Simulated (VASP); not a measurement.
# PrAu (Pm-3m) in VASP: a series of runs

PrAu is run at these levels: PBEsol; tasks: single point.

Program: VASP 6.6.1. These are calculated values, not measurements. Logs are shortened: lines on timing, memory, paths and dates and some standing lists are left out, and cuts for length are marked.

## Step 1: The cell of the first run

It takes space group Pm-3m (No. 221, cubic). The conventional cell has a = 3.680 Å, b = 3.680 Å, c = 3.680 Å, α = 90.00°, β = 90.00°, γ = 90.00°. Pr (site symmetry m-3m) has 8 Au at 3.19 Å and 6 Pr at 3.68 Å within 4.2 Å. Au (site symmetry m-3m) has 8 Pr at 3.19 Å and 6 Au at 3.68 Å within 4.2 Å.

## Step 2: Single point, PBEsol, collinear spin, ferromagnetic start

Input file INCAR:

```
ALGO = Normal
EDIFF = 1E-6
ENCUT = 600
GGA = PS
GGA_COMPAT = False
ISIF = 2
ISMEAR = -1
ISPIN = 2
LASPH = True
LCHARG = True
LELF = True
LMAXMIX = 6
LORBIT = 11
LREAL = False
LVHAR = True
LWAVE = False
MAGMOM = 1.4 0
NBANDS = 23
NELM = 200
PREC = Accurate
SIGMA = 0.15
```

Input file KPOINTS:

```
k-points
0
Gamma
  9 9 9
```

Input file POSCAR:

```
PrAu
1.0
    3.6800000000      0.0000000000      0.0000000000
    0.0000000000      3.6800000000      0.0000000000
    0.0000000000      0.0000000000      3.6800000000
Pr Au
1 1
Direct
    0.5000000000      0.5000000000      0.5000000000
    0.0000000000      0.0000000000      0.0000000000
```

Potentials or basis: VASP PAW PBE potentials, release 64 (Pr, Au).

Run with:

```
$ cat potpaw_PBE.64/Pr/POTCAR potpaw_PBE.64/Au/POTCAR > POTCAR
$ mpirun -np 1 vasp_std > vasp.out
```

OUTCAR:

```text
EDIFF = 1E-6
   ENCUT = 600
   GGA = PS
   ISIF = 2
   ISMEAR = -1
   ISPIN = 2
   LASPH = True
   LORBIT = 11
   LREAL = False
   NELM = 200
   PREC = Accurate

 ion  position               nearest neighbor table
   1  0.500  0.500  0.500-   2 3.19   2 3.19   2 3.19   2 3.19   2 3.19   2 3.19   2 3.19   2 3.19

   2  0.000  0.000  0.000-   1 3.19   1 3.19   1 3.19   1 3.19   1 3.19   1 3.19   1 3.19   1 3.19

  LATTYP: Found a simple cubic cell.
 ALAT       =     3.6800000000

  Lattice vectors:

 A1 = (   3.6800000000,   0.0000000000,   0.0000000000)
 A2 = (   0.0000000000,   3.6800000000,   0.0000000000)
 A3 = (   0.0000000000,   0.0000000000,   3.6800000000)

Analysis of symmetry for initial positions (statically):
=====================================================================
 Subroutine PRICEL returns:
 Original cell was already a primitive cell.

 Routine SETGRP: Setting up the symmetry group for a
 simple cubic supercell.

 Subroutine GETGRP returns: Found 48 space group operations
 (whereof 48 operations were pure point group operations)
 out of a pool of 48 trial point group operations.

The static configuration has the point symmetry O_h .

Analysis of symmetry for dynamics (positions and initial velocities):
=====================================================================
 Subroutine PRICEL returns:
 Original cell was already a primitive cell.

 Routine SETGRP: Setting up the symmetry group for a
 simple cubic supercell.

 Subroutine GETGRP returns: Found 48 space group operations
 (whereof 48 operations were pure point group operations)
 out of a pool of 48 trial point group operations.

The dynamic configuration has the point symmetry O_h .

Analysis of structural, dynamic, and magnetic symmetry:
=====================================================================
 Subroutine PRICEL returns:
 Original cell was already a primitive cell.

 Routine SETGRP: Setting up the symmetry group for a
 simple cubic supercell.

 Subroutine GETGRP returns: Found 48 space group operations
 (whereof 48 operations were pure point group operations)
 out of a pool of 48 trial point group operations.

The overall configuration has the point symmetry O_h .

 Subroutine INISYM returns: Found 48 space group operations
 (whereof 48 operations are pure point group operations),
 and found     1 'primitive' translations

----------------------------------------------------------------------------------------

                                     Primitive cell

  volume of cell :      49.8360

  direct lattice vectors                    reciprocal lattice vectors
[... 108 lines left out ...]
  volume/ion in A,a.u.               =      24.92       168.16
  Fermi-wavevector in a.u.,A,eV,Ry     =   1.283209  2.424914 22.403701  1.646626
  Thomas-Fermi vector in A             =   2.415475
   LORBIT       =     11    0 simple, 1 ext, 2 COOP (PROOUT), +10 PAW based schemes
   GGA     = PS    functional components
   LHFCALC =     F    Hartree Fock is set to
   AEXX    =    0.0000 exact exchange contribution
   IVDW    =     0    specifies the selected vdW correction
   LEPSILON=     F    determine dielectric tensor
   LRPA    =     F    only Hartree local field effects (RPA)
 spin polarized calculation
  energy-cutoff  :      600.00
  volume of cell :       49.84
 maximum number of plane-waves:      1743
 NGX is ok and might be reduce to    30
   NGX = 15   NGY = 15   NGZ = 15

 number of electron      23.9999995 magnetization       2.4690699

 Free energy of the ion-electron system (eV)
  ---------------------------------------------------
  ext. energy  EPLUGINS =         0.00000000
  ---------------------------------------------------
  free energy    TOTEN  =       -11.57498724 eV

  energy without entropy =      -10.96603143  energy(sigma->0) =      -11.27050933

 E-fermi :   7.5287     XC(G=0): -11.2025

 val. band max:        7.5261894517   @ k =   0.4444   0.3333   0.0000
 cond. band min:       7.5294335161   @ k =   0.4444   0.3333   0.2222
 fundamental gap:      0.0032440643
 Fermi energy:         7.5286880915

 spin component 1

 k-point     1 :       0.0000    0.0000    0.0000
  band No.  band energies     occupation
      1     -28.5999      1.00000
      2     -10.3277      1.00000
      3     -10.3277      1.00000
      4     -10.3277      1.00000
      5       0.7746      1.00000
      6       2.0715      1.00000
[... 613 lines left out ...]
     22      11.6610      0.00000
     23      13.9530      0.00000

 [... further k-points ...]

 spin component 2

 k-point     1 :       0.0000    0.0000    0.0000
  band No.  band energies     occupation
      1     -27.5444      1.00000
      2      -9.5007      1.00000
      3      -9.5007      1.00000
      4      -9.5007      1.00000
      5       0.9883      1.00000
      6       2.1438      1.00000
[... 613 lines left out ...]
     22      12.1437      0.00000
     23      14.5007      0.00000

 [... further k-points ...]
[... 5 lines left out ...]
  --------------------------------------------------------------------------------------
  -------------------------------------------------------------------------------------
  Total       -0.7018861     -0.7018861     -0.7018861     -0.0000000      0.0000000     -0.0000000
  in kB      -22.5649189    -22.5649189    -22.5649189     -0.0000000      0.0000000     -0.0000000
  external PRESSURE =     -22.5649189 kB  Pullay stress =       0.0000000 kB

 VOLUME and BASIS-vectors are now :
 -----------------------------------------------------------------------------
  energy-cutoff  :      600.00
  volume of cell :       49.84
      direct lattice vectors                 reciprocal lattice vectors
     3.680000000  0.000000000  0.000000000     0.271739130  0.000000000  0.000000000
     0.000000000  3.680000000  0.000000000     0.000000000  0.271739130  0.000000000
     0.000000000  0.000000000  3.680000000     0.000000000  0.000000000  0.271739130

 POSITION                                       TOTAL-FORCE (eV/Angst)
 -----------------------------------------------------------------------------------
      1.84000      1.84000      1.84000         0.000000      0.000000      0.000000
      0.00000      0.00000      0.00000         0.000000      0.000000      0.000000
 -----------------------------------------------------------------------------------
    total drift:                                0.000000      0.000000     -0.000000

  FREE ENERGIE OF THE ION-ELECTRON SYSTEM (eV)
  ---------------------------------------------------
  free  energy   TOTEN  =       -11.5749872356 eV

  energy  without entropy=      -10.9660314328  energy(sigma->0) =      -11.27050933

 total charge

# of ion       s       p       d       f       tot
--------------------------------------------------
    1        1.974   5.315   0.480   2.186   9.956
    2        0.775   0.300   8.627   0.000   9.701
--------------------------------------------------
tot          2.749   5.615   9.107   2.186  19.657

 magnetization (x)

# of ion       s       p       d       f       tot
--------------------------------------------------
    1       -0.008  -0.030   0.078   2.075   2.115
    2       -0.009   0.029  -0.010   0.000   0.010
--------------------------------------------------
tot         -0.018  -0.001   0.067   2.075   2.125
```

It took 2.3 min on 1 thread of Intel Xeon 8481C, shared host; peak memory 0.26 GiB.

What came out:

| Item | Value |
| --- | --- |
| Free energy | -11.5750 eV |
| Pressure | -2.3 GPa |
| Net moment | 2.47 μB per cell |
| Site moments | Pr +2.12; Au +0.01 μB |
| Valence electrons inside the program's atomic spheres | Pr 9.96; Au 9.70 |

Levels at points of the mesh, in eV from the Fermi level:
Spin up:
| k point | band 10 | band 11 | band 12 | band 13 | band 14 | band 15 | band 16 | band 17 |
| --- | --- | --- | --- | --- | --- | --- | --- | --- |
| (0.00, 0.00, 0.00) | -4.36 | 0.02 | 0.02 | 0.02 | 0.06 | 0.20 | 0.20 | 0.20 |
Spin down:
| k point | band 8 | band 9 | band 10 | band 11 | band 12 | band 13 | band 14 | band 15 |
| --- | --- | --- | --- | --- | --- | --- | --- | --- |
| (0.00, 0.00, 0.00) | -4.34 | -4.34 | -4.34 | 1.14 | 1.14 | 1.41 | 1.41 | 1.41 |

Caveat: the magnetic or orbital state may not be the lowest; the PAW data sets were made with another functional, which shifts forces and pressure a little; spin-orbit coupling is left out, which moves the levels of the heavy elements; semilocal functionals describe open f shells poorly, which spoils levels, moments and volumes.

## Step 3: Single point, PBEsol, collinear spin, ferromagnetic start

Input file INCAR:

```
SYSTEM = PrAu
ALGO = Normal ; EDIFF = 1E-6
ENCUT = 600 ; GGA = PS
GGA_COMPAT = .FALSE. ; ISIF = 2
ISMEAR = -1 ; ISPIN = 2
LASPH = .TRUE. ; LCHARG = .TRUE.
LELF = .TRUE. ; LMAXMIX = 6
LORBIT = 11 ; LREAL = .FALSE.
LVHAR = .TRUE. ; LWAVE = .FALSE.
MAGMOM = 1.4 0 ; NBANDS = 23
NELM = 200 ; PREC = Accurate
SIGMA = 0.15
```

Input file KPOINTS:

```
k-points
0
G
  9 9 9
  0 0 0
```

POSCAR is that of step 2.

Potentials or basis: VASP PAW PBE potentials, release 64 (Pr, Au).

Run with:

```
$ cat potpaw_PBE.64/Pr/POTCAR potpaw_PBE.64/Au/POTCAR > POTCAR
$ mpirun -np 1 vasp_std > vasp.out
```

Wall time 2.1 min (1 thread of Intel Xeon 8481C, shared host); peak memory 0.26 GiB.

Results (log left out):

- Free energy: -11.5750 eV
- Pressure: -2.3 GPa
- Net moment: 2.47 μB per cell
- Site moments: Pr +2.12; Au +0.01 μB
- Valence electrons inside the program's atomic spheres: Pr 9.96; Au 9.70

Levels at points of the mesh, in eV from the Fermi level:
Spin up:
```csv
k point,band 9,band 10,band 11,band 12,band 13,band 14,band 15,band 16,band 17,band 18
"(0.00, 0.00, 0.00)",-4.36,-4.36,0.02,0.02,0.02,0.06,0.20,0.20,0.20,0.67
```
Spin down:
```csv
k point,band 7,band 8,band 9,band 10,band 11,band 12,band 13,band 14,band 15,band 16
"(0.00, 0.00, 0.00)",-5.38,-4.34,-4.34,-4.34,1.14,1.14,1.41,1.41,1.41,1.58
```

Caveat: the magnetic or orbital state may not be the lowest; the PAW data sets were made with another functional, which shifts forces and pressure a little; spin-orbit coupling is left out, which moves the levels of the heavy elements; semilocal functionals describe open f shells poorly, which spoils levels, moments and volumes. The state reached can hang on the start; a lower one may exist.
